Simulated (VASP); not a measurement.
# TaSnO3 (Pm-3m) in VASP: further runs

The runs below take TaSnO3 through single point, with r2SCAN+U.

Everything below comes from runs of VASP 6.6.1. Logs are shortened: lines on timing, memory, paths and dates and some standing lists are left out, and cuts for length are marked.

## (1) The cell of the first run

The structure is cubic, space group Pm-3m (No. 221). The conventional cell has a = 3.880 Å, b = 3.880 Å, c = 3.880 Å, α = 90.00°, β = 90.00°, γ = 90.00°. Ta (site symmetry m-3m) has 6 O at 1.94 Å within 2.6 Å. Within 3.6 Å of Sn (site symmetry m-3m) lie 12 O at 2.74 Å and 8 Ta at 3.36 Å. Within 2.6 Å of O (site symmetry 4/mmm) lie 2 Ta at 1.94 Å.

## (2) Single point, r2SCAN+U, collinear spin

POSCAR reads:

```
TaSnO3
1.0
    3.8800006200      0.0000000000      0.0000000000
    0.0000000000      3.8800006200      0.0000000000
    0.0000000000      0.0000000000      3.8800006200
Ta Sn O
1 1 3
Direct
    0.5000000000      0.5000000000      0.5000000000
    0.0000000000      0.0000000000      0.0000000000
    0.0000000000      0.5000000000      0.5000000000
    0.5000000000      0.0000000000      0.5000000000
    0.5000000000      0.5000000000      0.0000000000
```

INCAR.step1 reads:

```
ALGO = Normal
EDIFF = 1E-4
ENCUT = 520
GGA = PE
ISMEAR = 0
ISPIN = 2
LASPH = T
LCHARG = F
LDAU = T
LDAUJ = 0 0 0
LDAUL = 2 -1 -1
LDAUTYPE = 2
LDAUU = 1 0 0
LMAXMIX = 4
LREAL = F
LWAVE = T
MAGMOM = 0.12 0.01 0 0.01 0.01
NBANDS = 34
NELM = 150
PREC = Accurate
SIGMA = 0.05
```

INCAR.step2 reads:

```
ALGO = Normal
EDIFF = 1E-6
ENCUT = 520
ISIF = 2
ISMEAR = 0
ISPIN = 2
ISTART = 1
LASPH = T
LCHARG = F
LDAU = T
LDAUJ = 0 0 0
LDAUL = 2 -1 -1
LDAUPRINT = 1
LDAUTYPE = 2
LDAUU = 1 0 0
LMAXMIX = 4
LMIXTAU = T
LORBIT = 11
LREAL = F
LWAVE = F
MAGMOM = 0.12 0.01 0 0.01 0.01
METAGGA = R2SCAN
NBANDS = 34
NELM = 150
PREC = Accurate
SIGMA = 0.05
```

KPOINTS reads:

```
k-points
0
Gamma
  5 5 5
```

Potentials or basis: VASP PAW PBE potentials, release 64 (Ta_pv, Sn_d, O).

Started as:

```bash
$ cat potpaw_PBE.64/Ta_pv/POTCAR potpaw_PBE.64/Sn_d/POTCAR potpaw_PBE.64/O/POTCAR > POTCAR
$ cp INCAR.step1 INCAR
$ mpirun -np 1 vasp_std > vasp.out
$ cp INCAR.step2 INCAR
$ mpirun -np 1 vasp_std > vasp.out
```

OUTCAR:

```text
EDIFF = 1E-6
   ENCUT = 520
   ISIF = 2
   ISMEAR = 0
   ISPIN = 2
   ISTART = 1
   LASPH = T
   LORBIT = 11
   LREAL = F
   METAGGA = R2SCAN
   NELM = 150
   PREC = Accurate

 ion  position               nearest neighbor table
   1  0.500  0.500  0.500-   3 1.94   4 1.94   5 1.94   5 1.94   4 1.94   3 1.94   2 3.36   2 3.36
                             2 3.36   2 3.36   2 3.36   2 3.36   2 3.36   2 3.36
   2  0.000  0.000  0.000-   3 2.74   4 2.74   5 2.74   3 2.74   4 2.74   3 2.74   5 2.74   3 2.74
                             4 2.74   5 2.74   4 2.74   5 2.74   1 3.36   1 3.36   1 3.36   1 3.36
   3  0.000  0.500  0.500-   1 1.94   1 1.94   2 2.74   2 2.74   2 2.74   2 2.74
   4  0.500  0.000  0.500-   1 1.94   1 1.94   2 2.74   2 2.74   2 2.74   2 2.74
   5  0.500  0.500  0.000-   1 1.94   1 1.94   2 2.74   2 2.74   2 2.74   2 2.74

  LATTYP: Found a simple cubic cell.
 ALAT       =     3.8800006200

  Lattice vectors:

 A1 = (   3.8800006200,   0.0000000000,   0.0000000000)
 A2 = (   0.0000000000,   3.8800006200,   0.0000000000)
 A3 = (   0.0000000000,   0.0000000000,   3.8800006200)

Analysis of symmetry for initial positions (statically):
=====================================================================
 Subroutine PRICEL returns:
 Original cell was already a primitive cell.

 Routine SETGRP: Setting up the symmetry group for a
 simple cubic supercell.

 Subroutine GETGRP returns: Found 48 space group operations
 (whereof 48 operations were pure point group operations)
 out of a pool of 48 trial point group operations.

The static configuration has the point symmetry O_h .

Analysis of symmetry for dynamics (positions and initial velocities):
=====================================================================
 Subroutine PRICEL returns:
 Original cell was already a primitive cell.

 Routine SETGRP: Setting up the symmetry group for a
 simple cubic supercell.

 Subroutine GETGRP returns: Found 48 space group operations
 (whereof 48 operations were pure point group operations)
 out of a pool of 48 trial point group operations.

The dynamic configuration has the point symmetry O_h .

Analysis of structural, dynamic, and magnetic symmetry:
=====================================================================
 Subroutine PRICEL returns:
 Original cell was already a primitive cell.

 Routine SETGRP: Setting up the symmetry group for a
 simple cubic supercell.

 Subroutine GETGRP returns: Found 16 space group operations
 (whereof 16 operations were pure point group operations)
 out of a pool of 48 trial point group operations.

The overall configuration has the point symmetry D_4h.

 Subroutine INISYM returns: Found 16 space group operations
 (whereof 16 operations are pure point group operations),
 and found     1 'primitive' translations

----------------------------------------------------------------------------------------

                                     Primitive cell

  volume of cell :      58.4111

  direct lattice vectors                    reciprocal lattice vectors
     3.880000620  0.000000000  0.000000000     0.257731918  0.000000000  0.000000000
     0.000000000  3.880000620  0.000000000     0.000000000  0.257731918  0.000000000
     0.000000000  0.000000000  3.880000620     0.000000000  0.000000000  0.257731918

  length of vectors
     3.880000620  3.880000620  3.880000620     0.257731918  0.257731918  0.257731918

  position of ions in fractional coordinates (direct lattice)
     0.500000000  0.500000000  0.500000000
     0.000000000  0.000000000  0.000000000
     0.000000000  0.500000000  0.500000000
     0.500000000  0.000000000  0.500000000
     0.500000000  0.500000000  0.000000000

  ion indices of the primitive-cell ions
   primitive index   ion index
                 1           1
                 2           2
                 3           3
                 4           4
                 5           5

----------------------------------------------------------------------------------------

 KPOINTS: k-points

Automatic generation of k-mesh.
 Grid dimensions read from file:
 generate k-points for:    5    5    5

 Generating k-lattice:

  Cartesian coordinates                     Fractional coordinates (reciprocal lattice)
     0.051546384  0.000000000  0.000000000     0.200000000  0.000000000  0.000000000
[... 44 lines left out ...]
   ISTART =      1    job   : 0-new  1-cont  2-samecut
   ICHARG =      0    charge: 1-file 2-atom 10-const
   ISPIN  =      2    spin polarized calculation?
   LNONCOLLINEAR =      F non collinear calculations
   LSORBIT =      F    spin-orbit coupling
   LASPH  =      T    aspherical Exc in radial PAW
   ENCUT  =  520.0 eV  38.22 Ry    6.18 a.u.   7.21  7.21  7.21*2*pi/ulx,y,z
   NELM   =    150;   NELMIN=  2; NELMDL=  0     # of ELM steps
   EDIFF  = 0.1E-05   stopping-criterion for ELM
   LREAL  =      F    real-space projection
   EDIFFG = 0.1E-04   stopping-criterion for IOM
   NSW    =      0    number of steps for IOM
[... 5 lines left out ...]
   TEBEG  =    0.0;   TEEND  =   0.0 temperature during run
   PSTRESS=    0.0 pullay stress
   NELECT =      43.0000    total number of electrons
   NUPDOWN=      -1.0000    fix difference up-down
   EMIN   =  10.00;   EMAX   =-10.00  energy-range for DOS
   EFERMI =   0.00;   METHOD = LEGACY
   ISMEAR =     0;   SIGMA  =   0.05  broadening in eV -4-tet -1-fermi 0-gaus
   EFERMI_NEDOS =   21; number of points for ismear=-14 and -15
   IALGO  =     38    algorithm
   IMIX   =      4    mixing-type and parameters
     AMIX     =   0.40;   BMIX     =  1.00
     AMIX_MAG =   1.60;   BMIX_MAG =  1.00
  volume/ion in A,a.u.               =      11.68        78.84
  Fermi-wavevector in a.u.,A,eV,Ry     =   1.478198  2.793389 29.729661  2.185068
  Thomas-Fermi vector in A             =   2.592508
   LORBIT       =     11    0 simple, 1 ext, 2 COOP (PROOUT), +10 PAW based schemes
 LDA+U is selected, type is set to LDAUTYPE =  2
   angular momentum for each species LDAUL =     2   -1   -1
   U (eV)           for each species LDAUU =   1.0  0.0  0.0
   J (eV)           for each species LDAUJ =   0.0  0.0  0.0
   METAGGA = R2SCAN    functional components
   LHFCALC =     F    Hartree Fock is set to
   AEXX    =    0.0000 exact exchange contribution
   IVDW    =     0    specifies the selected vdW correction
   LEPSILON=     F    determine dielectric tensor
   LRPA    =     F    only Hartree local field effects (RPA)
 spin polarized calculation
 Gauss-broadening in eV      SIGMA  =   0.05
  energy-cutoff  :      520.00
  volume of cell :       58.41
 maximum number of plane-waves:      1594
 NGX is ok and might be reduce to    30
   NGX = 15   NGY = 15   NGZ = 15

atom =   1  type =  1  l = 2

 onsite density matrix

spin component  1

  0.2337 -0.0000 -0.0000 -0.0000  0.0000
 -0.0000  0.2339  0.0000  0.0000  0.0000
 -0.0000  0.0000  0.2966 -0.0000 -0.0000
 -0.0000  0.0000 -0.0000  0.2337 -0.0000
  0.0000  0.0000 -0.0000 -0.0000  0.2966

spin component  2

  0.1652 -0.0000 -0.0000 -0.0000  0.0000
 -0.0000  0.1651  0.0000 -0.0000  0.0000
 -0.0000  0.0000  0.2949 -0.0000  0.0000
 -0.0000 -0.0000 -0.0000  0.1652 -0.0000
  0.0000  0.0000  0.0000 -0.0000  0.2949

 occupancies and eigenvectors

  o =  0.1651  v =  0.0000  0.0000  0.0000  0.0000  0.0000  0.0000  1.0000 -0.0000  0.0000 -0.0000      0.0000  0.0000  0.0000  0.0000  0.0000  0.0000  0.0000  0.0000  0.0000  0.0000
  o =  0.1652  v =  0.0000  0.0000  0.0000  0.0000  0.0000  0.0000 -0.0000 -0.0000  1.0000 -0.0000      0.0000  0.0000  0.0000  0.0000  0.0000  0.0000  0.0000  0.0000  0.0000  0.0000
  o =  0.1652  v =  0.0000  0.0000  0.0000  0.0000  0.0000  1.0000  0.0000  0.0000  0.0000  0.0000      0.0000  0.0000  0.0000  0.0000  0.0000  0.0000  0.0000  0.0000  0.0000  0.0000
  o =  0.2337  v =  0.0000 -0.0000 -0.0000  1.0000 -0.0000  0.0000  0.0000  0.0000  0.0000  0.0000      0.0000  0.0000  0.0000  0.0000  0.0000  0.0000  0.0000  0.0000  0.0000  0.0000
  o =  0.2337  v =  1.0000  0.0000  0.0000  0.0000  0.0000  0.0000  0.0000  0.0000  0.0000  0.0000      0.0000  0.0000  0.0000  0.0000  0.0000  0.0000  0.0000  0.0000  0.0000  0.0000
  o =  0.2339  v =  0.0000 -1.0000 -0.0000 -0.0000  0.0000  0.0000  0.0000  0.0000  0.0000  0.0000      0.0000  0.0000  0.0000  0.0000  0.0000  0.0000  0.0000  0.0000  0.0000  0.0000
  o =  0.2949  v =  0.0000  0.0000  0.0000  0.0000  0.0000  0.0000  0.0000  0.5000  0.0000 -0.8660      0.0000  0.0000  0.0000  0.0000  0.0000  0.0000  0.0000  0.0000  0.0000  0.0000
  o =  0.2949  v =  0.0000  0.0000  0.0000  0.0000  0.0000  0.0000 -0.0000 -0.8660 -0.0000 -0.5000      0.0000  0.0000  0.0000  0.0000  0.0000  0.0000  0.0000  0.0000  0.0000  0.0000
  o =  0.2966  v =  0.0000  0.0000  0.8660 -0.0000  0.5000  0.0000  0.0000  0.0000  0.0000  0.0000      0.0000  0.0000  0.0000  0.0000  0.0000  0.0000  0.0000  0.0000  0.0000  0.0000
  o =  0.2966  v =  0.0000 -0.0000 -0.5000  0.0000  0.8660  0.0000  0.0000  0.0000  0.0000  0.0000      0.0000  0.0000  0.0000  0.0000  0.0000  0.0000  0.0000  0.0000  0.0000  0.0000

 number of electron      43.0000005 magnetization       0.2840553

 Free energy of the ion-electron system (eV)
  ---------------------------------------------------
  ext. energy  EPLUGINS =         0.00000000
  ---------------------------------------------------
  free energy    TOTEN  =       -99.83566590 eV

  energy without entropy =      -99.83210602  energy(sigma->0) =      -99.83388596

 E-fermi :   9.8038     XC(G=0): -12.8110

 val. band max:        9.7757148142   @ k =   0.2000   0.2000   0.2000
 cond. band min:       9.8299795184   @ k =   0.4000   0.2000   0.0000
 fundamental gap:      0.0542647041
 Fermi energy:         9.8038104342

 spin component 1

 k-point     1 :       0.0000    0.0000    0.0000
  band No.  band energies     occupation
      1     -28.6737      1.00000
      2     -28.6737      1.00000
      3     -28.6737      1.00000
      4     -14.4741      1.00000
      5     -14.4741      1.00000
      6     -14.3651      1.00000
[... 637 lines left out ...]
     32      20.2172      0.00000
     33      20.2175      0.00000
 Fermi energy:         9.8038104342

 spin component 2

 k-point     1 :       0.0000    0.0000    0.0000
  band No.  band energies     occupation
      1     -28.4936      1.00000
      2     -28.4933      1.00000
      3     -28.4933      1.00000
      4     -14.4725      1.00000
      5     -14.4725      1.00000
      6     -14.3620      1.00000
[... 637 lines left out ...]
     32      20.2954      0.00000
     33      20.2954      0.00000
 [bands above 33 left out]

------------------------ aborting loop because EDIFF is reached ----------------------------------------

  FORCE on cell =-STRESS in cart. coord.  units (eV):
  Direction    XX          YY          ZZ          XY          YZ          ZX
  --------------------------------------------------------------------------------------
  -------------------------------------------------------------------------------------
  Total       12.9809405     12.9813555     12.9813555      0.0000000      0.0000000     -0.0000000
  in kB      356.0584998    356.0698812    356.0698812      0.0000000      0.0000000     -0.0000000
  external PRESSURE =     356.0660874 kB  Pullay stress =       0.0000000 kB

 VOLUME and BASIS-vectors are now :
 -----------------------------------------------------------------------------
  energy-cutoff  :      520.00
  volume of cell :       58.41
      direct lattice vectors                 reciprocal lattice vectors
     3.880000620  0.000000000  0.000000000     0.257731918  0.000000000  0.000000000
     0.000000000  3.880000620  0.000000000     0.000000000  0.257731918  0.000000000
     0.000000000  0.000000000  3.880000620     0.000000000  0.000000000  0.257731918

 POSITION                                       TOTAL-FORCE (eV/Angst)
 -----------------------------------------------------------------------------------
      1.94000      1.94000      1.94000         0.000000      0.000000      0.000000
      0.00000      0.00000      0.00000         0.000000      0.000000      0.000000
      0.00000      1.94000      1.94000         0.000000      0.000000      0.000000
      1.94000      0.00000      1.94000         0.000000      0.000000      0.000000
      1.94000      1.94000      0.00000         0.000000      0.000000      0.000000
 -----------------------------------------------------------------------------------
    total drift:                                0.000000      0.000000     -0.000000

  FREE ENERGIE OF THE ION-ELECTRON SYSTEM (eV)
  ---------------------------------------------------
  free  energy   TOTEN  =       -99.8356658988 eV

  energy  without entropy=      -99.8321060151  energy(sigma->0) =      -99.83388596

 total charge

# of ion       s       p       d       tot
------------------------------------------
    1        0.379   6.416   2.320   9.115
    2        1.476   0.555  10.002  12.033
    3        1.589   3.563   0.000   5.153
    4        1.589   3.563   0.000   5.153
    5        1.589   3.563   0.000   5.153
--------------------------------------------------
tot          6.623  17.661  12.322  36.606

 magnetization (x)

# of ion       s       p       d       tot
------------------------------------------
    1        0.001   0.002   0.207   0.210
    2        0.001   0.005   0.002   0.007
    3       -0.000   0.000   0.000   0.000
    4       -0.000   0.000   0.000   0.000
    5       -0.000   0.000   0.000   0.000
--------------------------------------------------
tot          0.002   0.008   0.209   0.219
```

Wall time 4.7 min (1 thread of Intel Xeon Platinum 8259CL at 2.50GHz (Skylake/Cascade Lake), shared host); peak memory 0.23 GiB.

What came out:

```yaml
Free_energy: -99.8357 eV
Pressure: 35.6 GPa
Net_moment: 0.28 μB per cell
Site_moments: Ta +0.21; Sn +0.01; O +0.00 μB
Valence_electrons_inside_the_program's_atomic_spheres: Ta 9.12; Sn 12.03; O 5.15
```

Levels at points of the mesh, in eV from the Fermi level:
Spin up:
```
           k point  band 20  band 21  band 22  band 23  band 24  band 25
(0.00, 0.00, 0.00)    -5.33    -5.33    -1.13    -1.13    -1.13     3.94
```
Spin down:
| k point | band 19 | band 20 | band 21 | band 22 | band 23 | band 24 |
| --- | --- | --- | --- | --- | --- | --- |
| (0.00, 0.00, 0.00) | -5.33 | -5.33 | -5.33 | -0.75 | -0.75 | -0.75 |

Eigenvalues of the final occupation matrices:
| site | spin | trace | eigenvalues |
| --- | --- | --- | --- |
| site 1 d | 1 | 1.29 | 0.23 0.23 0.23 0.30 0.30 |
| site 1 d | 2 | 1.09 | 0.17 0.17 0.17 0.29 0.29 |

Caveat: the cell stands under pressure; a moment this small can come from the mesh or the smearing; the PAW data sets were made with another functional, which shifts forces and pressure a little; spin-orbit coupling is left out, which moves the levels of the heavy elements.

## (3) Single point, r2SCAN+U, collinear spin

POSCAR is that of step 2.

INCAR.step1 reads:

```
PREC     = Accurate       # precision mode
ENCUT    = 660            # plane-wave cutoff, eV
ISMEAR   = 0              # smearing method
SIGMA    = 0.05           # smearing width, eV
LREAL    = False          # projectors in reciprocal space
LASPH    = True           # aspherical terms in the spheres
NELM     = 200            # most SCF steps
ISPIN    = 2              # spin polarisation
MAGMOM   = 0.12 0.01 0.01 0.01 0 # initial moments
LMAXMIX  = 4              # l up to which the mixer works
LDAU     = True           # DFT+U
LDAUTYPE = 2            
LDAUL    = 2 -1 -1        # shell
LDAUU    = 1 0 0          # U, eV
LDAUJ    = 0 0 0        
NBANDS   = 34             # bands
GGA      = PE             # functional
ALGO     = Normal         # electronic algorithm
EDIFF    = 1E-5           # SCF threshold, eV
LWAVE    = True           # write WAVECAR
LCHARG   = False          # write CHGCAR
GGA_COMPAT= False
```

INCAR.step2 reads:

```
PREC     = Accurate       # precision mode
ENCUT    = 660            # plane-wave cutoff, eV
EDIFF    = 1E-6           # SCF threshold, eV
ISMEAR   = 0              # smearing method
SIGMA    = 0.05           # smearing width, eV
LREAL    = False          # projectors in reciprocal space
LASPH    = True           # aspherical terms in the spheres
NELM     = 200            # most SCF steps
ALGO     = Normal         # electronic algorithm
ISIF     = 2              # what is computed and relaxed
LWAVE    = False          # write WAVECAR
LCHARG   = False          # write CHGCAR
ISPIN    = 2              # spin polarisation
MAGMOM   = 0.12 0.01 0.01 0.01 0 # initial moments
LORBIT   = 11             # projections on sites
LMAXMIX  = 4              # l up to which the mixer works
LDAU     = True           # DFT+U
LDAUTYPE = 2            
LDAUL    = 2 -1 -1        # shell
LDAUU    = 1 0 0          # U, eV
LDAUJ    = 0 0 0        
LDAUPRINT= 1            
METAGGA  = R2SCAN         # meta-GGA
LMIXTAU  = True         
NBANDS   = 34             # bands
ISTART   = 1            
GGA_COMPAT= False
```

KPOINTS reads:

```
Automatic mesh
0
Gamma
  5 5 5
```

Potentials or basis: VASP PAW PBE potentials, release 64 (Ta_sv_GW, Sn_d, O).

Started as:

```bash
$ cat potpaw_PBE.64/Ta_sv_GW/POTCAR potpaw_PBE.64/Sn_d/POTCAR potpaw_PBE.64/O/POTCAR > POTCAR
$ cp INCAR.step1 INCAR
$ mpirun -np 1 vasp_std > vasp.out
$ cp INCAR.step2 INCAR
$ mpirun -np 1 vasp_std > vasp.out
```

Wall time 5.5 min (1 thread of AMD EPYC 9R45 (Zen 5), shared host); peak memory 0.29 GiB.

It converged, with:

```
Free energy                                           : -102.5320 eV
Pressure                                              : 34.5 GPa
Net moment                                            : 0.00 μB per cell
Valence electrons inside the program's atomic spheres : Ta 11.41; Sn 12.04; O 5.15
```

Levels at points of the mesh, in eV from the Fermi level:
Spin up:
```tsv
k point	band 21	band 22	band 23	band 24	band 25	band 26
(0.00, 0.00, 0.00)	-5.41	-5.41	-1.03	-1.03	-1.03	3.91
```
Spin down:
```
           k point  band 21  band 22  band 23  band 24  band 25  band 26
(0.00, 0.00, 0.00)    -5.41    -5.41    -1.02    -1.02    -1.02     3.91
```

Eigenvalues of the final occupation matrices:
| site | spin | trace | eigenvalues |
| --- | --- | --- | --- |
| site 1 d | 1 | 1.13 | 0.19 0.19 0.19 0.28 0.28 |
| site 1 d | 2 | 1.13 | 0.19 0.19 0.19 0.28 0.28 |

Caveat: the cell stands under pressure; the PAW data sets were made with another functional, which shifts forces and pressure a little; spin-orbit coupling is left out, which moves the levels of the heavy elements.
